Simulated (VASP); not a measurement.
# Sr2Mg (I4/mmm) in VASP: notebook

Runs on Sr2Mg. Level: PBEsol. Tasks: single point.

Program: VASP 6.6.1. These are calculated values, not measurements. Logs are shortened: lines on timing, memory, paths and dates and some standing lists are left out, and cuts for length are marked.

## Step 1: The cell of the first run

It takes space group I4/mmm (No. 139, tetragonal). The conventional cell has a = 4.151 Å, b = 4.151 Å, c = 14.239 Å, α = 90.00°, β = 90.00°, γ = 90.00°. Within 4.7 Å of Sr (site symmetry 4mm) lie 4 Mg at 3.57 Å and 9 Sr at 4.07 to 4.23 Å. Mg (site symmetry 4/mmm) has 8 Sr at 3.57 Å and 4 Mg at 4.15 Å within 4.7 Å.

## Step 2: Single point, PBEsol

INCAR reads:

```
PREC = Accurate
ENCUT = 520
EDIFF = 1E-6
ISMEAR = 0
SIGMA = 0.1
LREAL = F
LASPH = T
NELM = 100
ALGO = Normal
ISIF = 2
LWAVE = F
LCHARG = F
GGA = PS
NBANDS = 18
```

KPOINTS reads:

```
Automatic mesh
0
Gamma
  14 14 14
```

POSCAR reads:

```
Sr2Mg
1.0
   -2.0756695799      2.0756695799      7.1196986089
    2.0756695799     -2.0756695799      7.1196986089
    2.0756695799      2.0756695799     -7.1196986089
Sr Mg
2 1
Direct
    0.3569315147      0.3569315147      0.0000000000
    0.6430684853      0.6430684853      0.0000000000
    0.0000000000      0.0000000000      0.0000000000
```

Potentials or basis: VASP PAW PBE potentials, release 64 (Sr_sv, Mg).

Run with:

```console
cat potpaw_PBE.64/Sr_sv/POTCAR potpaw_PBE.64/Mg/POTCAR > POTCAR
mpirun -np 1 vasp_std > vasp.out
```

OUTCAR:

```text
PREC = Accurate
   ENCUT = 520
   EDIFF = 1E-6
   ISMEAR = 0
   LREAL = F
   LASPH = T
   NELM = 100
   ISIF = 2
   GGA = PS

 ion  position               nearest neighbor table
   1  0.357  0.357  0.000-   3 3.57   3 3.57   3 3.57   3 3.57   2 4.07   2 4.23   2 4.23   2 4.23
                             2 4.23
   2  0.643  0.643  0.000-   3 3.57   3 3.57   3 3.57   3 3.57   1 4.07   1 4.23   1 4.23   1 4.23
                             1 4.23
   3  0.000  0.000  0.000-   2 3.57   2 3.57   2 3.57   1 3.57   2 3.57   1 3.57   1 3.57   1 3.57

  LATTYP: Found a body centered tetragonal cell.
 ALAT       =     4.1513391598
 C/A-ratio  =     3.4300732052

  Lattice vectors:

 A1 = (  -2.0756695799,   2.0756695799,   7.1196986089)
 A2 = (   2.0756695799,  -2.0756695799,   7.1196986089)
 A3 = (   2.0756695799,   2.0756695799,  -7.1196986089)

Analysis of symmetry for initial positions (statically):
=====================================================================
 Subroutine PRICEL returns:
 Original cell was already a primitive cell.

 Routine SETGRP: Setting up the symmetry group for a
 body centered tetragonal supercell.

 Subroutine GETGRP returns: Found 16 space group operations
 (whereof 16 operations were pure point group operations)
 out of a pool of 16 trial point group operations.

The static configuration has the point symmetry D_4h.

Analysis of symmetry for dynamics (positions and initial velocities):
=====================================================================
 Subroutine PRICEL returns:
 Original cell was already a primitive cell.

 Routine SETGRP: Setting up the symmetry group for a
 body centered tetragonal supercell.

 Subroutine GETGRP returns: Found 16 space group operations
 (whereof 16 operations were pure point group operations)
 out of a pool of 16 trial point group operations.

The dynamic configuration has the point symmetry D_4h.

 Subroutine INISYM returns: Found 16 space group operations
 (whereof 16 operations are pure point group operations),
 and found     1 'primitive' translations

----------------------------------------------------------------------------------------

                                     Primitive cell

  volume of cell :     122.6982

  direct lattice vectors                    reciprocal lattice vectors
    -2.075669580  2.075669580  7.119698609     0.000000000  0.240886124  0.070227692
     2.075669580 -2.075669580  7.119698609     0.240886124  0.000000000  0.070227692
     2.075669580  2.075669580 -7.119698609     0.240886124  0.240886124  0.000000000

  length of vectors
     7.701098408  7.701098408  7.701098408     0.250914435  0.250914435  0.340664424

  position of ions in fractional coordinates (direct lattice)
     0.356931515  0.356931515  0.000000000
     0.643068485  0.643068485  0.000000000
     0.000000000  0.000000000  0.000000000

  ion indices of the primitive-cell ions
   primitive index   ion index
                 1           1
                 2           2
                 3           3

----------------------------------------------------------------------------------------

 KPOINTS: Automatic mesh

Automatic generation of k-mesh.
 Grid dimensions read from file:
 generate k-points for:   14   14   14

 Generating k-lattice:

  Cartesian coordinates                     Fractional coordinates (reciprocal lattice)
     0.000000000  0.017206152  0.005016264     0.071428571  0.000000000  0.000000000
     0.017206152  0.000000000  0.005016264     0.000000000  0.071428571  0.000000000
     0.017206152  0.017206152  0.000000000     0.000000000  0.000000000  0.071428571

  Length of vectors
     0.017922460  0.017922460  0.024333173

  Shift w.r.t. Gamma in fractional coordinates (k-lattice)
     0.000000000  0.000000000  0.000000000

 Subroutine IBZKPT returns following result:
 ===========================================

 Found    244 irreducible k-points:

 Following reciprocal coordinates:
            Coordinates               Weight
  0.000000  0.000000  0.000000      1.000000
  0.071429  0.000000 -0.000000      8.000000
  0.142857  0.000000  0.000000      8.000000
  0.214286  0.000000 -0.000000      8.000000
  0.285714  0.000000 -0.000000      8.000000
  0.357143  0.000000 -0.000000      8.000000
[... 16 lines left out ...]
  0.214286  0.142857 -0.000000     16.000000
  0.285714  0.142857 -0.000000     16.000000
 [... further k-points ...]
   k-points           NKPTS =    244   k-points in BZ     NKDIM =    244   number of bands    NBANDS=     18
   number of dos      NEDOS =    301   number of ions     NIONS =      3
   total plane-waves  NPLWV = 216000
   dimension x,y,z NGX =    60 NGY =   60 NGZ =   60
   dimension x,y,z NGXF=   120 NGYF=  120 NGZF=  120
   ions per type =               2   1
   NGX,Y,Z   is equivalent  to a cutoff of  12.95, 12.95, 12.95 a.u.
   NGXF,Y,Z  is equivalent  to a cutoff of  25.90, 25.90, 25.90 a.u.
 SYSTEM =  unknown system
   PREC   = accura    normal or accurate (medium, high low for compatibility)
   ISTART =      0    job   : 0-new  1-cont  2-samecut
   ICHARG =      2    charge: 1-file 2-atom 10-const
   ISPIN  =      1    spin polarized calculation?
   LNONCOLLINEAR =      F non collinear calculations
   LSORBIT =      F    spin-orbit coupling
   LASPH  =      T    aspherical Exc in radial PAW
   ENCUT  =  520.0 eV  38.22 Ry    6.18 a.u.  14.32 14.32 14.32*2*pi/ulx,y,z
   NELM   =    100;   NELMIN=  2; NELMDL= -5     # of ELM steps
   EDIFF  = 0.1E-05   stopping-criterion for ELM
   LREAL  =      F    real-space projection
   EDIFFG = 0.1E-04   stopping-criterion for IOM
   NSW    =      0    number of steps for IOM
   IBRION =     -1    ionic relax: 0-MD 1-quasi-New 2-CG
   NFREE  =      0    steps in history (QN), initial steepest desc. (CG)
   ISIF   =      2    stress and relaxation
   ISYM   =      2    0-nonsym 1-usesym 2-fastsym
   POTIM  = 0.5000    time-step for ionic-motion
   TEBEG  =    0.0;   TEEND  =   0.0 temperature during run
   PSTRESS=    0.0 pullay stress
   NELECT =      22.0000    total number of electrons
   NUPDOWN=      -1.0000    fix difference up-down
   EMIN   =  10.00;   EMAX   =-10.00  energy-range for DOS
   EFERMI =   0.00;   METHOD = LEGACY
   ISMEAR =     0;   SIGMA  =   0.10  broadening in eV -4-tet -1-fermi 0-gaus
   EFERMI_NEDOS =   21; number of points for ismear=-14 and -15
   IALGO  =     38    algorithm
   IMIX   =      4    mixing-type and parameters
     AMIX     =   0.40;   BMIX     =  1.00
     AMIX_MAG =   1.60;   BMIX_MAG =  1.00
  volume/ion in A,a.u.               =      40.90       276.00
  Fermi-wavevector in a.u.,A,eV,Ry     =   0.923145  1.744490 11.594829  0.852196
  Thomas-Fermi vector in A             =   2.048749
   LORBIT       =      0    0 simple, 1 ext, 2 COOP (PROOUT), +10 PAW based schemes
   GGA     = PS    functional components
   LHFCALC =     F    Hartree Fock is set to
   AEXX    =    0.0000 exact exchange contribution
   IVDW    =     0    specifies the selected vdW correction
   LEPSILON=     F    determine dielectric tensor
   LRPA    =     F    only Hartree local field effects (RPA)
 non-spin polarized calculation
 Gauss-broadening in eV      SIGMA  =   0.10
  energy-cutoff  :      520.00
  volume of cell :      122.70
 maximum number of plane-waves:      3330
 NGX is ok and might be reduce to    60
   NGX = 29   NGY = 29   NGZ = 29

 number of electron      22.0000000 magnetization

 Free energy of the ion-electron system (eV)
  ---------------------------------------------------
  ext. energy  EPLUGINS =         0.00000000
  ---------------------------------------------------
  free energy    TOTEN  =        -5.52026388 eV

  energy without entropy =       -5.50679233  energy(sigma->0) =       -5.51352811

 E-fermi :   1.7860     XC(G=0):  -7.9015

 val. band max:        1.7827924283   @ k =   0.2143   0.1429  -0.0000
 cond. band min:       1.7861980227   @ k =  -0.3571   0.2857  -0.0000
 fundamental gap:      0.0034055944
 Fermi energy:         1.7859646681

 k-point     1 :       0.0000    0.0000    0.0000
  band No.  band energies     occupation
      1     -34.2919      2.00000
      2     -34.2763      2.00000
      3     -16.4265      2.00000
      4     -16.2549      2.00000
      5     -16.2549      2.00000
      6     -16.2247      2.00000
[... 10 lines left out ...]
     17       5.1217      0.00000
     18       5.1217      0.00000

 k-point     2 :       0.0714    0.0000   -0.0000
  band No.  band energies     occupation
      1     -34.2914      2.00000
      2     -34.2761      2.00000
      3     -16.4240      2.00000
      4     -16.2646      2.00000
      5     -16.2539      2.00000
      6     -16.2322      2.00000
[... 10 lines left out ...]
     17       4.9888      0.00000
     18       5.1373      0.00000

 k-point     3 :       0.1429    0.0000    0.0000
  band No.  band energies     occupation
      1     -34.2898      2.00000
      2     -34.2756      2.00000
      3     -16.4173      2.00000
      4     -16.2882      2.00000
      5     -16.2528      2.00000
      6     -16.2511      2.00000
[... 10 lines left out ...]
     17       5.1256      0.00000
     18       5.1382      0.00000

 k-point     4 :       0.2143    0.0000   -0.0000
  band No.  band energies     occupation
      1     -34.2876      2.00000
      2     -34.2751      2.00000
      3     -16.4083      2.00000
      4     -16.3193      2.00000
      5     -16.2808      2.00000
      6     -16.2468      2.00000
[... 10 lines left out ...]
     17       5.0483      0.00000
     18       5.5224      0.00000

 k-point     5 :       0.2857    0.0000   -0.0000
  band No.  band energies     occupation
      1     -34.2849      2.00000
      2     -34.2745      2.00000
      3     -16.4015      2.00000
      4     -16.3523      2.00000
      5     -16.3067      2.00000
      6     -16.2418      2.00000
[... 10 lines left out ...]
     17       4.8797      0.00000
     18       5.6881      0.00000

 k-point     6 :       0.3571    0.0000   -0.0000
  band No.  band energies     occupation
      1     -34.2822      2.00000
      2     -34.2743      2.00000
      3     -16.4029      2.00000
      4     -16.3815      2.00000
      5     -16.3202      2.00000
      6     -16.2400      2.00000
[... 10 lines left out ...]
     17       4.7062      0.00000
     18       5.5741      0.00000

 k-point     7 :       0.4286    0.0000   -0.0000
  band No.  band energies     occupation
      1     -34.2801      2.00000
      2     -34.2745      2.00000
      3     -16.4106      2.00000
      4     -16.4016      2.00000
      5     -16.3207      2.00000
      6     -16.2475      2.00000
[... 10 lines left out ...]
     17       4.5828      0.00000
     18       5.5334      0.00000

 k-point     8 :       0.5000    0.0000   -0.0000
  band No.  band energies     occupation
      1     -34.2792      2.00000
      2     -34.2747      2.00000
      3     -16.4145      2.00000
      4     -16.4088      2.00000
      5     -16.3189      2.00000
      6     -16.2508      2.00000
[... 10 lines left out ...]
     17       4.5385      0.00000
     18       5.5267      0.00000
[... 229 lines left out ...]
     17       4.8907      0.00000
     18       5.3688      0.00000

 k-point    20 :      -0.1429    0.0714    0.0000
  band No.  band energies     occupation
      1     -34.2895      2.00000
      2     -34.2753      2.00000
      3     -16.4172      2.00000
      4     -16.2863      2.00000
      5     -16.2599      2.00000
      6     -16.2535      2.00000
[... 10 lines left out ...]
     17       4.9500      0.00000
     18       5.0435      0.00000

 k-point    21 :      -0.0714    0.0714    0.0000
  band No.  band energies     occupation
      1     -34.2909      2.00000
      2     -34.2759      2.00000
      3     -16.4228      2.00000
      4     -16.2645      2.00000
      5     -16.2618      2.00000
      6     -16.2337      2.00000
[... 10 lines left out ...]
     17       4.8956      0.00000
     18       5.0373      0.00000

 k-point    22 :       0.1429    0.1429    0.0000
  band No.  band energies     occupation
      1     -34.2876      2.00000
      2     -34.2752      2.00000
      3     -16.4044      2.00000
      4     -16.2878      2.00000
      5     -16.2834      2.00000
      6     -16.2551      2.00000
[... 10 lines left out ...]
     17       4.7650      0.00000
     18       5.2980      0.00000

 k-point    23 :       0.2143    0.1429   -0.0000
  band No.  band energies     occupation
      1     -34.2853      2.00000
      2     -34.2747      2.00000
      3     -16.3945      2.00000
      4     -16.3171      2.00000
      5     -16.2848      2.00000
      6     -16.2750      2.00000
[... 10 lines left out ...]
     17       4.5825      0.00000
     18       5.2586      0.00000

 k-point    24 :       0.2857    0.1429   -0.0000
  band No.  band energies     occupation
      1     -34.2826      2.00000
      2     -34.2742      2.00000
      3     -16.3881      2.00000
      4     -16.3500      2.00000
      5     -16.3048      2.00000
      6     -16.2743      2.00000
[... 10 lines left out ...]
     17       4.4115      0.00000
     18       5.1580      0.00000

 [... further k-points ...]
[... 5 lines left out ...]
  --------------------------------------------------------------------------------------
  -------------------------------------------------------------------------------------
  Total        0.0037084      0.0037084      0.0277338      0.0000000      0.0000000      0.0000000
  in kB        0.0484232      0.0484232      0.3621450      0.0000000      0.0000000      0.0000000
  external PRESSURE =       0.1529971 kB  Pullay stress =       0.0000000 kB

 VOLUME and BASIS-vectors are now :
 -----------------------------------------------------------------------------
  energy-cutoff  :      520.00
  volume of cell :      122.70
      direct lattice vectors                 reciprocal lattice vectors
    -2.075669580  2.075669580  7.119698609     0.000000000  0.240886124  0.070227692
     2.075669580 -2.075669580  7.119698609     0.240886124  0.000000000  0.070227692
     2.075669580  2.075669580 -7.119698609     0.240886124  0.240886124  0.000000000

 POSITION                                       TOTAL-FORCE (eV/Angst)
 -----------------------------------------------------------------------------------
      0.00000      0.00000      5.08249        -0.000000     -0.000000     -0.002043
      0.00000      0.00000      9.15691         0.000000      0.000000      0.002043
      0.00000      0.00000      0.00000         0.000000      0.000000     -0.000000
 -----------------------------------------------------------------------------------
    total drift:                               -0.000000     -0.000000      0.000000

  FREE ENERGIE OF THE ION-ELECTRON SYSTEM (eV)
  ---------------------------------------------------
  free  energy   TOTEN  =        -5.5202638847 eV

  energy  without entropy=       -5.5067923257  energy(sigma->0) =       -5.51352811
```

It took 22 min on 1 thread of Intel Xeon Platinum 8259CL at 2.50GHz (Skylake/Cascade Lake), shared host; peak memory 0.87 GiB.

What came out:

```yaml
Free_energy: -5.5203 eV
Pressure: 0.0 GPa
Band_gap_on_the_k_mesh: zero (band 11 reaches 2.31 eV, above the bottom of band 12 at 1.39 eV)
```

Forces in eV/Å, atoms in the order of the input:
```
Sr   0.000  0.000 -0.002
Sr   0.000  0.000  0.002
Mg   0.000  0.000  0.000
```

Caveat: the PAW data sets were made with another functional, which shifts forces and pressure a little.

[end of part 1 of 2]
